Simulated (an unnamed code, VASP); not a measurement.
# Cross-check of CdO (Monteponite) between VASP and the unnamed code

One calculation is typed for both programs; each brings its own data sets and cutoff. How far apart do they land?

Program: the unnamed code. Level of theory: plane waves, with VASP 6.6.1 beside it; band structure at LDA. Results are calculated unless marked as measured.

**1. Starting point**

The structure is cubic, space group Fm-3m (No. 225). Conventional cell: a = 4.699 Å, b = 4.699 Å, c = 4.699 Å, α = 90.00°, β = 90.00°, γ = 90.00°. Cd has 6 O at 2.35 Å nearest. O has 6 Cd at 2.35 Å nearest. Farther neighbours and most contacts between anions are not listed.

Structure file:

```xyz
2
Lattice="0.0000 2.3495 2.3495 2.3495 0.0000 2.3495 2.3495 2.3495 0.0000" Properties=species:S:1:pos:R:3 pbc="T T T"
Cd    0.0000    0.0000    0.0000
O     2.3495    2.3495    2.3495
```

**2. VASP: band structure, LDA**

With cell and atoms fixed, the geometry can't cause a difference; cores, projectors, grids and the points listed under the comparison can.

Lines of VASP's logs that name or quote its potential files are left out.

Input file INCAR:

```
SYSTEM = CdO
PREC = Accurate
ENCUT = 440
EDIFF = 1E-08
NELM = 100
ISMEAR = 0
SIGMA = 0.01
LREAL = .FALSE.
ALGO = Normal
GGA = CA
NBANDS = 15
LORBIT = 11
LWAVE = .TRUE.
LCHARG = .FALSE.
KPAR = 4
```

Input file POSCAR:

```
CdO
1.0
    0.0000000000      2.3495000000      2.3495000000
    2.3495000000      0.0000000000      2.3495000000
    2.3495000000      2.3495000000      0.0000000000
Cd O
1 1
Direct
    0.0000000000      0.0000000000      0.0000000000
    0.5000000000      0.5000000000      0.5000000000
```

Input file KPOINTS:

```
Automatic mesh
0
Gamma
6 6 6
0 0 0
```

Input file KPOINTS_OPT:

```
Line mode
12
Line-mode
Reciprocal
  0.00000000   0.00000000   0.00000000 GAMMA
  0.50000000   0.00000000   0.50000000 X

  0.50000000   0.00000000   0.50000000 X
  0.50000000   0.25000000   0.75000000 W

  0.50000000   0.25000000   0.75000000 W
  0.37500000   0.37500000   0.75000000 K

  0.37500000   0.37500000   0.75000000 K
  0.00000000   0.00000000   0.00000000 GAMMA

  0.00000000   0.00000000   0.00000000 GAMMA
  0.50000000   0.50000000   0.50000000 L

  0.50000000   0.50000000   0.50000000 L
  0.62500000   0.25000000   0.62500000 U

  0.62500000   0.25000000   0.62500000 U
  0.50000000   0.25000000   0.75000000 W

  0.50000000   0.25000000   0.75000000 W
  0.50000000   0.50000000   0.50000000 L

  0.50000000   0.50000000   0.50000000 L
  0.37500000   0.37500000   0.75000000 K

  0.62500000   0.25000000   0.62500000 U
  0.50000000   0.00000000   0.50000000 X
```

The projector-augmented-wave data sets are Cd_GW and O_GW (LDA family, release 64).

Run with:

```bash
$ mpirun -np 4 vasp_std
```

Numbers of over 12 decimals in the logs are rounded to 6 here.

Output:

```text
[banner, memory and clock lines left out]
running    4 mpi-ranks, on    1 nodes
 distrk:  each k-point on    1 cores,    4 groups
 distr:  one band on    1 cores,    1 groups

 POSCAR found type information on POSCAR CdO
 POSCAR found :  2 types and       2 ions
 LDA part: xc-table for (Slater(with rela. corr.)+CA(PZ))
 , standard interpolation
 POSCAR, INCAR and KPOINTS ok, starting setup
 FFT: planning ... GRIDC
 FFT: planning ... GRID_SOFT
 FFT: planning ... GRID
 WAVECAR not read
 entering main loop
       N       E                     dE             d eps       ncg     rms          rms(c)
DAV:   1     0.106405416661E+03    0.10641E+03   -0.94768E+03   592   0.109E+03
DAV:   2    -0.626756079014E+01   -0.11267E+03   -0.10379E+03   620   0.369E+02
DAV:   3    -0.109278709208E+02   -0.46603E+01   -0.46437E+01   608   0.789E+01
DAV:   4    -0.110890413827E+02   -0.16117E+00   -0.16115E+00   745   0.184E+01
DAV:   5    -0.110906271270E+02   -0.15857E-02   -0.15857E-02   629   0.121E+00    0.104E+01
DAV:   6    -0.952985080709E+01    0.15608E+01   -0.48730E+00   689   0.514E+01    0.940E+00
DAV:   7    -0.944923137717E+01    0.80619E-01   -0.64578E-01   547   0.111E+01    0.469E+00
DAV:   8    -0.941792186331E+01    0.31310E-01   -0.93029E-02   628   0.363E+00    0.820E-01
DAV:   9    -0.941576089984E+01    0.21610E-02   -0.48414E-03   638   0.106E+00    0.142E-01
DAV:  10    -0.941572726603E+01    0.33634E-04   -0.11640E-03   640   0.363E-01    0.423E-02
DAV:  11    -0.941572779562E+01   -0.52960E-06   -0.27299E-05   702   0.782E-02    0.150E-02
DAV:  12    -0.941572751690E+01    0.27872E-06   -0.14839E-06   643   0.197E-02    0.618E-03
DAV:  13    -0.941572743297E+01    0.83936E-07   -0.60093E-07   624   0.963E-03    0.102E-03
DAV:  14    -0.941572742373E+01    0.92371E-08   -0.16319E-08   550   0.175E-03
   1 F= -.94157274E+01 E0= -.94156735E+01  d E =-.107823E-03
 Start KPOINTS_OPT (optional k-point list driver)
k-point batch [1-16\120]
       N       E                     dE             ncg
DAV:   1     0.124197348092E+04   -0.63712E+04      568
DAV:   2    -0.483343859528E+03   -0.17253E+04      629
DAV:   3    -0.554557297510E+03   -0.71213E+02      702
DAV:   4    -0.555935001898E+03   -0.13777E+01      672
DAV:   5    -0.555953716357E+03   -0.18714E-01      717
DAV:   6    -0.555954337480E+03   -0.62112E-03      707
DAV:   7    -0.555954341131E+03   -0.36507E-05      731
DAV:   8    -0.555954341208E+03   -0.77287E-07      617
DAV:   9    -0.555954341210E+03   -0.17865E-08      562
[...]
k-point batch [113-120\120]
       N       E                     dE             ncg
DAV:   1     0.637216598721E+04   -0.54279E+04      296
DAV:   2     0.555649821433E+04   -0.81567E+03      331
DAV:   3     0.552367139162E+04   -0.32827E+02      306
DAV:   4     0.552289474271E+04   -0.77665E+00      370
DAV:   5     0.552288235012E+04   -0.12393E-01      335
DAV:   6     0.552288224361E+04   -0.10652E-03      362
DAV:   7     0.552288224040E+04   -0.32038E-05      363
DAV:   8     0.552288224026E+04   -0.14238E-06      299
DAV:   9     0.552288224026E+04   -0.12924E-08      253
 writing wavefunctions
```

Hardware: 4 MPI ranks of Intel Xeon Platinum 8488C (Sapphire Rapids), shared host.

OUTCAR, selected parts (step 2):

```text
ion  position               nearest neighbor table
   1  0.000  0.000  0.000-   2 2.35   2 2.35   2 2.35   2 2.35   2 2.35   2 2.35
   2  0.500  0.500  0.500-   1 2.35   1 2.35   1 2.35   1 2.35   1 2.35   1 2.35

  LATTYP: Found a face centered cubic cell.
 ALAT       =     4.6990000000

 Subroutine GETGRP returns: Found 48 space group operations
 (whereof 48 operations were pure point group operations)

The static configuration has the point symmetry O_h .

 Found     16 irreducible k-points:

   k-points           NKPTS =     16   k-points in BZ     NKDIM =     16   number of bands    NBANDS=     15

   dimension x,y,z NGX =    24 NGY =   24 NGZ =   24
   dimension x,y,z NGXF=    48 NGYF=   48 NGZF=   48

   ENCUT  =  440.0 eV  32.34 Ry    5.69 a.u.   5.68  5.68  5.68*2*pi/ulx,y,z

   NELECT =      18.0000    total number of electrons

 k-points in reciprocal lattice and weights: Automatic mesh
   0.00000000  0.00000000  0.00000000       0.005
   0.16666667  0.00000000  0.00000000       0.037
   0.33333333  0.00000000  0.00000000       0.037
   0.50000000  0.00000000  0.00000000       0.019
   0.16666667  0.16666667  0.00000000       0.028
   0.33333333  0.16666667  0.00000000       0.111
   0.50000000  0.16666667  0.00000000       0.111
  -0.33333333  0.16666667  0.00000000       0.111
  -0.16666667  0.16666667  0.00000000       0.056
[...]
-0.33333333  0.33333333  0.16666667       0.111
  -0.33333333  0.50000000  0.16666667       0.056

 average (electrostatic) potential at core
       1 -66.0713       2 -70.6894

 E-fermi :   4.2813

 k-point     1 :       0.0000    0.0000    0.0000
  band No.  band energies     occupation
    ...
      6      -2.0873      2.00000
      7       2.8598      2.00000
      8       2.8599      2.00000
      9       2.8599      2.00000
     10       3.7720      2.00000
     11      18.6052      0.00000
     12      21.1787      0.00000
     13      21.1787      0.00000
     14      21.1787      0.00000
     15      22.1315      0.00000

 k-point     2 :       0.1667    0.0000    0.0000
  band No.  band energies     occupation
    ...
      5      -2.1751      2.00000
      6      -2.1751      2.00000
      7       1.3234      2.00000
      8       3.2362      2.00000
      9       3.2362      2.00000
     10       5.7167      0.00000
     11      16.1109      0.00000
     12      19.1914      0.00000
     13      19.1914      0.00000
     14      20.2569      0.00000
    ...

 k-point     3 :       0.3333    0.0000    0.0000
  band No.  band energies     occupation
    ...
      5      -1.9524      2.00000
      6      -1.9524      2.00000
      7       0.4949      2.00000
      8       3.9334      2.00000
      9       3.9334      2.00000
     10       7.7205      0.00000
     11      12.7606      0.00000
     12      16.8276      0.00000
     13      16.8276      0.00000
     14      21.0260      0.00000
    ...

  Total       -1.3356173     -1.3356173     -1.3356173      0.0000000      0.0000000      0.0000000
  in kB      -82.4966457    -82.4966457    -82.4966457      0.0000000      0.0000000      0.0000000
  external PRESSURE =     -82.4966457 kB  Pullay stress =       0.0000000 kB

  energy-cutoff  :      440.00
  volume of cell :       25.94
      direct lattice vectors                 reciprocal lattice vectors
     0.000000000  2.349500000  2.349500000    -0.212811236  0.212811236  0.212811236
     2.349500000  0.000000000  2.349500000     0.212811236 -0.212811236  0.212811236
     2.349500000  2.349500000  0.000000000     0.212811236  0.212811236 -0.212811236

 POSITION                                       TOTAL-FORCE (eV/Angst)
 -----------------------------------------------------------------------------------
      0.00000      0.00000      0.00000         0.000000      0.000000      0.000000
      2.34950      2.34950      2.34950        -0.000000     -0.000000     -0.000000
 -----------------------------------------------------------------------------------
    total drift:                                0.000000     -0.000000     -0.000000

  FREE ENERGIE OF THE ION-ELECTRON SYSTEM (eV)
  ---------------------------------------------------
  free  energy   TOTEN  =        -9.4157274237 eV

  energy  without entropy=       -9.4156196012  energy(sigma->0) =       -9.41567351

 total charge
# of ion       s       p       d       f       tot
--------------------------------------------------
    1        0.402   0.347   9.804   0.046  10.599
    2        1.552   3.298   0.000   0.000   4.850
--------------------------------------------------
tot          1.954   3.645   9.804   0.046  15.449

[... 3 further parts left out ...]
```

The run ends at a pressure of -8.25 GPa.

**3. The unnamed code: band structure, LDA**

The unnamed code runs on its default PAW (the set named soft_2) files.

The same cell, functional (in two slightly different forms), mesh and smearing now go to the unnamed code, which takes its cutoff from its data sets.

Input file input.yaml:

```yaml
crystal:
  lattice:
    - [0.0, 2.3495, 2.3495]
    - [2.3495, 0.0, 2.3495]
    - [2.3495, 2.3495, 0.0]
  atoms:
    - { symbol: Cd, position: [0.0, 0.0, 0.0] }
    - { symbol: O, position: [0.5, 0.5, 0.5] }
hamiltonian:
  xc: lda
  pseudopotentials: { kind: paw }
kpoints:
  mp_grid: { grid: [6, 6, 6] }
  band_path:
    path:
      - [0.0, 0.0, 0.0]
      - [0.18182, 0.0, 0.18182]
      - [0.36364, 0.0, 0.36364]
      - [0.5, 0.0, 0.5]
      - [0.5, 0.09091, 0.59091]
      - [0.5, 0.18182, 0.68182]
      - [0.5, 0.25, 0.75]
      - [0.45455, 0.29545, 0.75]
      - [0.40909, 0.34091, 0.75]
      - [0.375, 0.375, 0.75]
      - [0.20455, 0.20455, 0.40909]
      - [0.06818, 0.06818, 0.13636]
      - [0.04545, 0.04545, 0.04545]
      - [0.22727, 0.22727, 0.22727]
      - [0.40909, 0.40909, 0.40909]
      - [0.51136, 0.47727, 0.51136]
      - [0.55682, 0.38636, 0.55682]
      - [0.60227, 0.29545, 0.60227]
      - [0.61364, 0.25, 0.63636]
      - [0.56818, 0.25, 0.68182]
      - [0.51136, 0.25, 0.73864]
      - [0.5, 0.29545, 0.70455]
      - [0.5, 0.38636, 0.61364]
      - [0.5, 0.47727, 0.52273]
      - [0.47727, 0.47727, 0.54545]
      - [0.43182, 0.43182, 0.63636]
      - [0.38636, 0.38636, 0.72727]
      - [0.60227, 0.20455, 0.60227]
      - [0.55682, 0.11364, 0.55682]
      - [0.5, 0.0, 0.5]
    npoints: 1
scf:
  occupations: { method: gaussian, width: 0.01 }
  n_extra_bands: 7
output:
  forces: true
  stress: true
  eigenvalues: true
  write_density: true
  write_potential: true
  elf: true
  volumetric_format: npy
```

Run with:

```bash
$ dft run input.yaml --threads 2 --pin off --max-ram 4608MiB --backend cpu --events-out ev --progress --plain --runs-dir out
```

Output:

```text
scf.n_extra_bands = 7 over 13 filled bands (N_el = 26.0): the run solves 20 bands
Engine: dft, aarch64-unknown-linux-gnu
Pseudopotentials: kind: paw
Pseudopotential: Cd, paw, valence charge 20, recommended cutoff 420 eV (normal), Cd.paw
Pseudopotential: O, paw, valence charge 6, recommended cutoff 420 eV (normal), O.paw
Functional definition: SPW92
  exchange = slater_x
  correlation = pw_c
Crystal: 2 atoms, lattice volume = 25.939 Å³
Basis set: ecut = 420 eV, 531 PW (Γ)
Bands: 20, of which v1, the nominal top of the filled ones, is band 13 counted from 1 (12 counted from 0)
Symmetry: 48 space group operations
Space group: Fm-3m (ITA 225), of the structure as read, at distance tolerance 3.0e-5 Å
k-points: 16 of 216
Non-local potential: Cd, projectors of the file, l = 0: 3, l = 1: 2, l = 2: 2, l = 3: 1
Non-local potential: O, projectors of the file, l = 0: 2, l = 1: 2, l = 2: 1
PAW form: soft (Blöchl's): semilocal exchange-correlation on the pseudo side does not see the compensation charge
PAW frozen core: Cd, regenerated for the run's functional, and the local potential with it (the file was generated under x = pbe(κ = 0.804, μ = 0.219515), c = pbe(β = 0.066725))
PAW frozen core: O, regenerated for the run's functional, and the local potential with it (the file was generated under x = pbe(κ = 0.804, μ = 0.219515), c = pbe(β = 0.066725))
PAW one-centre angular grid: Cd, 590 points (default); XC on 64 Gauss nodes
PAW one-centre angular grid: O, 110 points (default); XC on 64 Gauss nodes
Initial density: superposition of atomic densities (neutral atoms: chi_scale 0, normalization atom), corrected by the library's trained network
Initial wavefunctions: pseudopotential atomic-orbital guess
Functional: x = slater, c = lda
SCF iter   1: F=—  HF=-8672.741757 eV  |F-HF|=—  |Δ(HF+E_count)|=         —  Δρ=1.96e-2  dr2=8.71e-2  ethr=1.77e-3  ⟨swp⟩=4.9  Hψ=1393  notcnv=0
preconditioner: auto → none  [insulator: Δε(μ)=1.317 eV  Ē_g=19.670 eV  σ=0.010 eV  W_gap=0.87  n_scr=14 (ndim 8)  ℏωp=30.9 eV  f_vac=0.000  D(μ)=2.16/eV (n_scr^D=26)  ε∞_Penn≈3.5]
SCF iter   2: F=—  HF=-8672.720520 eV  |F-HF|=—  |Δ(HF+E_count)|=   2.12e-2  Δρ=6.67e-3  dr2=1.21e-2  ethr=3.35e-4  ⟨swp⟩=2.1  Hψ=524  notcnv=0  defer=39
SCF iter   3: F=—  HF=-8672.717649 eV  |F-HF|=—  |Δ(HF+E_count)|=   2.87e-3  Δρ=1.53e-3  dr2=4.28e-4  ethr=4.66e-5  ⟨swp⟩=2.1  Hψ=386  notcnv=0  defer=40
SCF iter   4: F=—  HF=-8672.717501 eV  |F-HF|=—  |Δ(HF+E_count)|=   1.48e-4  Δρ=3.69e-4  dr2=1.28e-5  ethr=1.65e-6  ⟨swp⟩=2.1  Hψ=476  notcnv=0  defer=40
SCF iter   5: F=—  HF=-8672.717484 eV  |F-HF|=—  |Δ(HF+E_count)|=   1.65e-5  Δρ=1.99e-5  dr2=4.26e-8  ethr=4.93e-8  ⟨swp⟩=2.0  Hψ=324  notcnv=0  defer=40
SCF iter   6: F=-8672.717484 eV  HF=-8672.717484 eV  |F-HF|=2.75e-10  |Δ(HF+E_count)|=   1.29e-8  Δρ=2.59e-6  dr2=5.31e-10  ethr=1.64e-10  ⟨swp⟩=7.8  Hψ=1730  notcnv=0
SCF 1 converged in 6 iterations: F = -8672.717484 eV  dr2 = 5.31e-10
  greatest PAW one-centre occupation: 1.000 electrons in one spin orbital (limit 2), on the Cd atom at site 0 (counted from 0), in its partial waves of l = 0
NSCF: frozen V_eff on 30 k-points
SCF converged after 6 iterations
Free energy (F): -8672.717484 eV
Harris-Foulkes:  -8672.717484 eV  (|F-HF|=2.75e-10)
Internal energy: -8672.717376 eV  (E = F + TS)
E sigma→0 (E₀):  -8672.717430 eV
Entropy (-TS):   -0.000108 eV (-0.054 meV/atom)
Fermi energy:    12.295596 eV
--- Per-component energies (eV) ---
  E_band       = -360.153484
  E_kinetic    = 678.195408
  E_local      = -3038.792515  (includes V_loc(G=0)·N_el)
  E_nonlocal   = 92.966350
  E_hartree    = 1401.015275
  E_xc         = -247.412873
  E_vxc        = -313.832177  (∫ρ·V_xc dr)
  E_paw        = -4095.954861  (= ΣΔE_a)
  E_vpaw       = -580.724404  (= ΣTr[D̂ρ^β])
  E_aug_tail   = 0.002423  (compensation charges beyond the density's cutoff)
  E_ewald      = -3463.600073
  E_core_change = 0.863490  (= ΣΔE_core)
  E_smearing   = -0.000108  (= −TS)
  E_closure    = 0.000000  (closes the sum)
  Σ components = -8672.717484   (vs F -8672.717484, Δ=0.00e0)
--- Forces (eV/Å), atoms counted from 1 ---
  atom   1  Cd    -0.00000000    -0.00000000    -0.00000000
  atom   2  O      0.00000000    -0.00000000    -0.00000000
  max |Σ_I F_I| component: 2.38e-29 eV/Å
--- Stress (GPa, compression-positive) ---
       -6.092896      -0.000000       0.000000
        0.000000      -6.092896      -0.000000
        0.000000      -0.000000      -6.092896
  P = ⅓ Tr σ = -6.0929 GPa (-60.929 kbar)
--- Band table (eV; the first three rows and the last of 16) ---
  k-point 0: bands = [... 9 lower, 5.9339, 10.8822, 10.8822, 10.8822, 11.7715, 26.6452, 29.1849, 29.1849, ... 3 higher]
  k-point 1: bands = [... 9 lower, 5.8464, 9.3392, 11.2559, 11.2559, 13.7241, 24.1370, 27.2153, 27.2153, ... 3 higher]
  k-point 2: bands = [... 9 lower, 6.0683, 8.5098, 11.9511, 11.9511, 15.7328, 20.7742, 24.8592, 24.8592, ... 3 higher]
  k-point 15: bands = [... 9 lower, 6.5713, 8.7038, 9.6316, 10.2738, 17.3979, 20.7500, 21.6571, 23.5971, ... 3 higher]
```

The job ended after 1.3 s (2 threads of Arm Neoverse N1, shared host; peak memory 0.26 GiB).

Reading the cycles: dr2 is the Hartree energy of the density residual (eV), the measure of convergence; HF is the Harris–Foulkes estimate of the energy, which meets the free energy F at convergence.

**4. Comparison**

Known differences besides the potentials themselves: the two LDA forms differ slightly; the data sets hold 26 valence electrons in the unnamed code (default PAW (the set named soft_2) files) and 18 in VASP; the cutoff is 420 eV in the unnamed code and 440 eV in VASP; VASP's log shows a relativistic correction to its local exchange, the unnamed code's none. Total energies have different zeros and are not compared.

Levels from 3 eV below to 2 eV above the Fermi level differ by 6 meV r.m.s. and 15 meV at most; each VASP level is matched to the nearest of the unnamed code, which flatters the figure a little. Not compared: the pressure (VASP's GW data sets at this cutoff don't carry it).

**5. Outcome**

```yaml
r_m_s_difference_of_levels_near_the_fermi_level_band_structure_lda: 6.1 meV
```

What this shows: The r.m.s. difference of levels near the Fermi level is 6.1 meV (band structure, LDA), within the 80 meV picked in this series as the mark of a large difference. What causes the difference of the band structure, LDA pair stays open here. 3 further runs of this series are not shown here. How closely two codes agree says nothing of how well the functional describes the real material.

[Lines on the potential files, build, host, timing and source positions are cut from VASP's logs without a mark.]

[Logs are printed without paths, hosts, clocks, repeated set-up lines and the standing remarks that a program may print on its own settings, such as how far it seeks lower states.]

[Hosts, paths, dates, database ids (printed as entryN), source tags and the programs' standing remarks are cut or masked in the printed files.]
